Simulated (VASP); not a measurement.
# TaNi3 (I4/mmm) in VASP: single point with PBE+D3(BJ)

Aim: the single point of TaNi3 with PBE+D3(BJ).

All numbers are computed with VASP 6.6.1; they aren't measurements. Logs are shortened: lines on timing, memory, paths and dates and some standing lists are left out, and cuts for length are marked.

**1. The crystal as given**

It takes space group I4/mmm (No. 139, tetragonal). Conventional cell: a = 3.598 Å, b = 3.598 Å, c = 7.419 Å, α = 90.00°, β = 90.00°, γ = 90.00°. Ta (site symmetry 4/mmm) has 12 Ni at 2.54 to 2.58 Å as nearest neighbours. Around Ni (site symmetry 4/mmm) lie 4 Ta at 2.54 Å and 8 Ni at 2.58 Å. Ni (site symmetry -4m2) has 8 Ni at 2.54 to 2.58 Å and 4 Ta at 2.58 Å as nearest neighbours.

The cell comes from a database or a generator and needn't be the stable form of this composition.

**2. Single point, PBE+D3(BJ)**

INCAR

```
PREC = Accurate
ENCUT = 520
EDIFF = 1E-6
ISMEAR = 0
SIGMA = 0.1
LREAL = False
LASPH = True
NELM = 100
ALGO = Fast
ISIF = 2
LWAVE = False
LCHARG = False
GGA = PE
IVDW = 12
NBANDS = 28
```

KPOINTS

```
regular mesh
0
Gamma
  14 14 14
```

POSCAR

```
TaNi3
1.0
    0.0000000000      2.5444405371      3.7095373336
    2.5443489674      0.0000000000      3.7095373336
    2.5443489674      2.5444405371      0.0000000000
Ta Ni
1 3
Direct
    0.0000000000      0.0000000000      0.0000000000
    0.5000000000      0.5000000000      0.5000000000
    0.2500000000      0.2500000000      0.2500000000
    0.7500000000      0.7500000000      0.7500000000
```

Potentials or basis: VASP PAW PBE potentials, release 64 (Ta_pv, Ni).

Run with:

```bash
$ cat potpaw_PBE.64/Ta_pv/POTCAR potpaw_PBE.64/Ni/POTCAR > POTCAR
$ mpirun -np 1 vasp_std > vasp.out
```

OUTCAR:

```text
PREC = Accurate
   ENCUT = 520
   EDIFF = 1E-6
   ISMEAR = 0
   LREAL = False
   LASPH = True
   NELM = 100
   ISIF = 2
   GGA = PE
   IVDW = 12
 IVDW          = 12

 ion  position               nearest neighbor table
   1  0.000  0.000  0.000-   2 2.54   2 2.54   2 2.54   2 2.54   4 2.58   3 2.58   4 2.58   3 2.58
                             4 2.58   4 2.58   3 2.58   3 2.58
   2  0.500  0.500  0.500-   1 2.54   1 2.54   1 2.54   1 2.54   4 2.58   4 2.58   3 2.58   4 2.58
                             3 2.58   3 2.58   4 2.58   3 2.58
   3  0.250  0.250  0.250-   4 2.54   4 2.54   4 2.54   4 2.54   2 2.58   2 2.58   2 2.58   1 2.58
                             1 2.58   2 2.58   1 2.58   1 2.58
   4  0.750  0.750  0.750-   3 2.54   3 2.54   3 2.54   3 2.54   2 2.58   1 2.58   1 2.58   2 2.58
                             2 2.58   1 2.58   2 2.58   1 2.58

  LATTYP: Found a face centered orthorhombic cell.
 ALAT       =     5.0886979348
 B/A-ratio  =     1.0000359894
 C/A-ratio  =     1.4579514764

  Lattice vectors:

 A1 = (   0.0000000000,   2.5444405371,   3.7095373336)
 A2 = (   2.5443489674,   0.0000000000,   3.7095373336)
 A3 = (   2.5443489674,   2.5444405371,   0.0000000000)

Analysis of symmetry for initial positions (statically):
=====================================================================
 Subroutine PRICEL returns:
 Original cell was already a primitive cell.

 Routine SETGRP: Setting up the symmetry group for a
 face centered orthorhombic supercell.

 Subroutine GETGRP returns: Found  8 space group operations
 (whereof  8 operations were pure point group operations)
 out of a pool of  8 trial point group operations.

The static configuration has the point symmetry D_2h.

Analysis of symmetry for dynamics (positions and initial velocities):
=====================================================================
 Subroutine PRICEL returns:
 Original cell was already a primitive cell.

 Routine SETGRP: Setting up the symmetry group for a
 face centered orthorhombic supercell.

 Subroutine GETGRP returns: Found  8 space group operations
 (whereof  8 operations were pure point group operations)
 out of a pool of  8 trial point group operations.

The dynamic configuration has the point symmetry D_2h.

 Subroutine INISYM returns: Found  8 space group operations
 (whereof  8 operations are pure point group operations),
 and found     1 'primitive' translations

----------------------------------------------------------------------------------------

                                     Primitive cell

  volume of cell :      48.0307

  direct lattice vectors                    reciprocal lattice vectors
     0.000000000  2.544440537  3.709537334    -0.196513924  0.196506852  0.134787699
     2.544348967  0.000000000  3.709537334     0.196513924 -0.196506852  0.134787699
     2.544348967  2.544440537  0.000000000     0.196513924  0.196506852 -0.134787699

  length of vectors
     4.498315782  4.498263987  3.598317567     0.308869534  0.308869534  0.308869534

  position of ions in fractional coordinates (direct lattice)
     0.000000000  0.000000000  0.000000000
     0.500000000  0.500000000  0.500000000
     0.250000000  0.250000000  0.250000000
     0.750000000  0.750000000  0.750000000

  ion indices of the primitive-cell ions
   primitive index   ion index
                 1           1
                 2           2
                 3           3
                 4           4

----------------------------------------------------------------------------------------

 KPOINTS: regular mesh

Automatic generation of k-mesh.
 Grid dimensions read from file:
 generate k-points for:   14   14   14

 Generating k-lattice:

  Cartesian coordinates                     Fractional coordinates (reciprocal lattice)
    -0.014036709  0.014036204  0.009627693     0.071428571 -0.000000000  0.000000000
     0.014036709 -0.014036204  0.009627693    -0.000000000  0.071428571  0.000000000
     0.014036709  0.014036204 -0.009627693     0.000000000  0.000000000  0.071428571

  Length of vectors
     0.022062110  0.022062110  0.022062110

  Shift w.r.t. Gamma in fractional coordinates (k-lattice)
     0.000000000  0.000000000  0.000000000

 Subroutine IBZKPT returns following result:
 ===========================================

 Found    428 irreducible k-points:

 Following reciprocal coordinates:
            Coordinates               Weight
  0.000000  0.000000  0.000000      1.000000
  0.071429  0.000000  0.000000      8.000000
  0.142857  0.000000  0.000000      8.000000
  0.214286  0.000000  0.000000      8.000000
  0.285714  0.000000  0.000000      8.000000
  0.357143  0.000000  0.000000      8.000000
[... 16 lines left out ...]
  0.214286  0.142857  0.000000      8.000000
  0.285714  0.142857  0.000000      8.000000
 [... further k-points ...]
   k-points           NKPTS =    428   k-points in BZ     NKDIM =    428   number of bands    NBANDS=     28
   number of dos      NEDOS =    301   number of ions     NIONS =      4
   total plane-waves  NPLWV =  36288
   dimension x,y,z NGX =    36 NGY =   36 NGZ =   28
   dimension x,y,z NGXF=    72 NGYF=   72 NGZF=   56
   ions per type =               1   3
   NGX,Y,Z   is equivalent  to a cutoff of  13.30, 13.30, 12.94 a.u.
   NGXF,Y,Z  is equivalent  to a cutoff of  26.61, 26.61, 25.87 a.u.
 SYSTEM =  unknown system
   PREC   = accura    normal or accurate (medium, high low for compatibility)
   ISTART =      0    job   : 0-new  1-cont  2-samecut
   ICHARG =      2    charge: 1-file 2-atom 10-const
   ISPIN  =      1    spin polarized calculation?
   LNONCOLLINEAR =      F non collinear calculations
   LSORBIT =      F    spin-orbit coupling
   LASPH  =      T    aspherical Exc in radial PAW
   ENCUT  =  520.0 eV  38.22 Ry    6.18 a.u.   8.36  8.36  6.69*2*pi/ulx,y,z
   NELM   =    100;   NELMIN=  2; NELMDL= -5     # of ELM steps
   EDIFF  = 0.1E-05   stopping-criterion for ELM
   LREAL  =      F    real-space projection
   EDIFFG = 0.1E-04   stopping-criterion for IOM
   NSW    =      0    number of steps for IOM
   IBRION =     -1    ionic relax: 0-MD 1-quasi-New 2-CG
   NFREE  =      0    steps in history (QN), initial steepest desc. (CG)
   ISIF   =      2    stress and relaxation
   ISYM   =      2    0-nonsym 1-usesym 2-fastsym
   POTIM  = 0.5000    time-step for ionic-motion
   TEBEG  =    0.0;   TEEND  =   0.0 temperature during run
   PSTRESS=    0.0 pullay stress
   NELECT =      41.0000    total number of electrons
   NUPDOWN=      -1.0000    fix difference up-down
   EMIN   =  10.00;   EMAX   =-10.00  energy-range for DOS
   EFERMI =   0.00;   METHOD = LEGACY
   ISMEAR =     0;   SIGMA  =   0.10  broadening in eV -4-tet -1-fermi 0-gaus
   EFERMI_NEDOS =   21; number of points for ismear=-14 and -15
   IALGO  =     68    algorithm
   IMIX   =      4    mixing-type and parameters
     AMIX     =   0.40;   BMIX     =  1.00
     AMIX_MAG =   1.60;   BMIX_MAG =  1.00
  volume/ion in A,a.u.               =      12.01        81.03
  Fermi-wavevector in a.u.,A,eV,Ry     =   1.552971  2.934689 32.813407  2.411717
  Thomas-Fermi vector in A             =   2.657269
   LORBIT       =      0    0 simple, 1 ext, 2 COOP (PROOUT), +10 PAW based schemes
   GGA     = PE    functional components
   LHFCALC =     F    Hartree Fock is set to
   AEXX    =    0.0000 exact exchange contribution
   IVDW    =    12    specifies the selected vdW correction
   LEPSILON=     F    determine dielectric tensor
   LRPA    =     F    only Hartree local field effects (RPA)
 non-spin polarized calculation
 RMM-DIIS sequential band-by-band and
 Gauss-broadening in eV      SIGMA  =   0.10
  energy-cutoff  :      520.00
  volume of cell :       48.03
 maximum number of plane-waves:      1329
 NGX is ok and might be reduce to    36
   NGX = 17   NGY = 17   NGZ = 13

 number of electron      40.9999993 magnetization

 Free energy of the ion-electron system (eV)
  ---------------------------------------------------
  ext. energy  EPLUGINS =         0.00000000
  ---------------------------------------------------
  free energy    TOTEN  =       -29.64831131 eV

  energy without entropy =      -29.64071535  energy(sigma->0) =      -29.64451333

 E-fermi :   8.9385     XC(G=0): -13.3300

 val. band max:        8.9185399581   @ k =   0.5000   0.2143   0.0714
 cond. band min:       8.9439271134   @ k =  -0.4286   0.3571   0.1429
 fundamental gap:      0.0253871553
 Fermi energy:         8.9385461259

 k-point     1 :       0.0000    0.0000    0.0000
  band No.  band energies     occupation
      1     -25.7029      2.00000
      2     -25.7029      2.00000
      3     -25.6980      2.00000
      4      -0.2928      2.00000
      5       3.9442      2.00000
      6       4.4913      2.00000
[... 20 lines left out ...]
     27      16.8023      0.00000
     28      17.6769      0.00000

 k-point     2 :       0.0714    0.0000    0.0000
  band No.  band energies     occupation
      1     -25.7077      2.00000
      2     -25.7029      2.00000
      3     -25.6981      2.00000
      4      -0.1995      2.00000
      5       3.9921      2.00000
      6       4.5258      2.00000
[... 20 lines left out ...]
     27      17.0738      0.00000
     28      17.6541      0.00000

 k-point     3 :       0.1429    0.0000    0.0000
  band No.  band energies     occupation
      1     -25.7209      2.00000
      2     -25.7030      2.00000
      3     -25.6984      2.00000
      4       0.0756      2.00000
      5       4.1296      2.00000
      6       4.6207      2.00000
[... 20 lines left out ...]
     27      17.1156      0.00000
     28      17.6508      0.00000

 k-point     4 :       0.2143    0.0000    0.0000
  band No.  band energies     occupation
      1     -25.7400      2.00000
      2     -25.7031      2.00000
      3     -25.6988      2.00000
      4       0.5183      2.00000
      5       4.3395      2.00000
      6       4.7383      2.00000
[... 578 lines left out ...]
     27      16.0963      0.00000
     28      17.9528      0.00000

 k-point    23 :       0.2143    0.1429    0.0000
  band No.  band energies     occupation
      1     -25.7077      2.00000
      2     -25.7031      2.00000
      3     -25.7027      2.00000
      4       0.2081      2.00000
      5       3.9689      2.00000
      6       4.1866      2.00000
[... 20 lines left out ...]
     27      15.9803      0.00000
     28      18.0834      0.00000

 k-point    24 :       0.2857    0.1429    0.0000
  band No.  band energies     occupation
      1     -25.7209      2.00000
      2     -25.7043      2.00000
      3     -25.7028      2.00000
      4       0.6032      2.00000
      5       4.0839      2.00000
      6       4.1975      2.00000
[... 20 lines left out ...]
     27      16.1010      0.00000
     28      17.9288      0.00000

 [... further k-points ...]

------------------------ aborting loop because EDIFF is reached ----------------------------------------

 Edisp (eV)   -2.17090

 E8    (eV) :    -1.0072

  FORCE on cell =-STRESS in cart. coord.  units (eV):
  Direction    XX          YY          ZZ          XY          YZ          ZX
  --------------------------------------------------------------------------------------
  -------------------------------------------------------------------------------------
  Total      -0.01760    -0.02064     0.01286     0.00000     0.00000     0.00000
  in kB      -0.58709    -0.68840     0.42912     0.00000     0.00000     0.00000
  external pressure =       -0.28 kB  Pullay stress =        0.00 kB

 VOLUME and BASIS-vectors are now :
 -----------------------------------------------------------------------------
  energy-cutoff  :      520.00
  volume of cell :       48.03
      direct lattice vectors                 reciprocal lattice vectors
     0.000000000  2.544440537  3.709537334    -0.196513924  0.196506852  0.134787699
     2.544348967  0.000000000  3.709537334     0.196513924 -0.196506852  0.134787699
     2.544348967  2.544440537  0.000000000     0.196513924  0.196506852 -0.134787699

 POSITION                                       TOTAL-FORCE (eV/Angst)
 -----------------------------------------------------------------------------------
      0.00000      0.00000      0.00000         0.000000     -0.000000     -0.000000
      2.54435      2.54444      3.70954         0.000000     -0.000000     -0.000000
      1.27217      1.27222      1.85477        -0.000000     -0.000000     -0.000000
      3.81652      3.81666      5.56431         0.000000      0.000000      0.000000
 -----------------------------------------------------------------------------------
    total drift:                                0.000000      0.000000      0.000000

  FREE ENERGIE OF THE ION-ELECTRON SYSTEM (eV)
  ---------------------------------------------------
  free  energy   TOTEN  =       -31.8192136351 eV

  energy  without entropy=      -31.8116176783  energy(sigma->0) =      -31.81541566
```

Run time: 5.8 min. Hardware: 1 thread of Intel Xeon 6975P-C (Granite Rapids), shared host; peak memory 0.61 GiB.

What came out:

```
Free energy                : -31.8192 eV
Pressure                   : 0.0 GPa
Band gap on the k mesh     : none (metal or under the smearing width)
Dispersion energy per atom : -0.543 eV
```

Caveat: pairwise dispersion overbinds metals, which lowers pressure and volume. Spin-orbit coupling is left out, which matters for the levels of Ta.
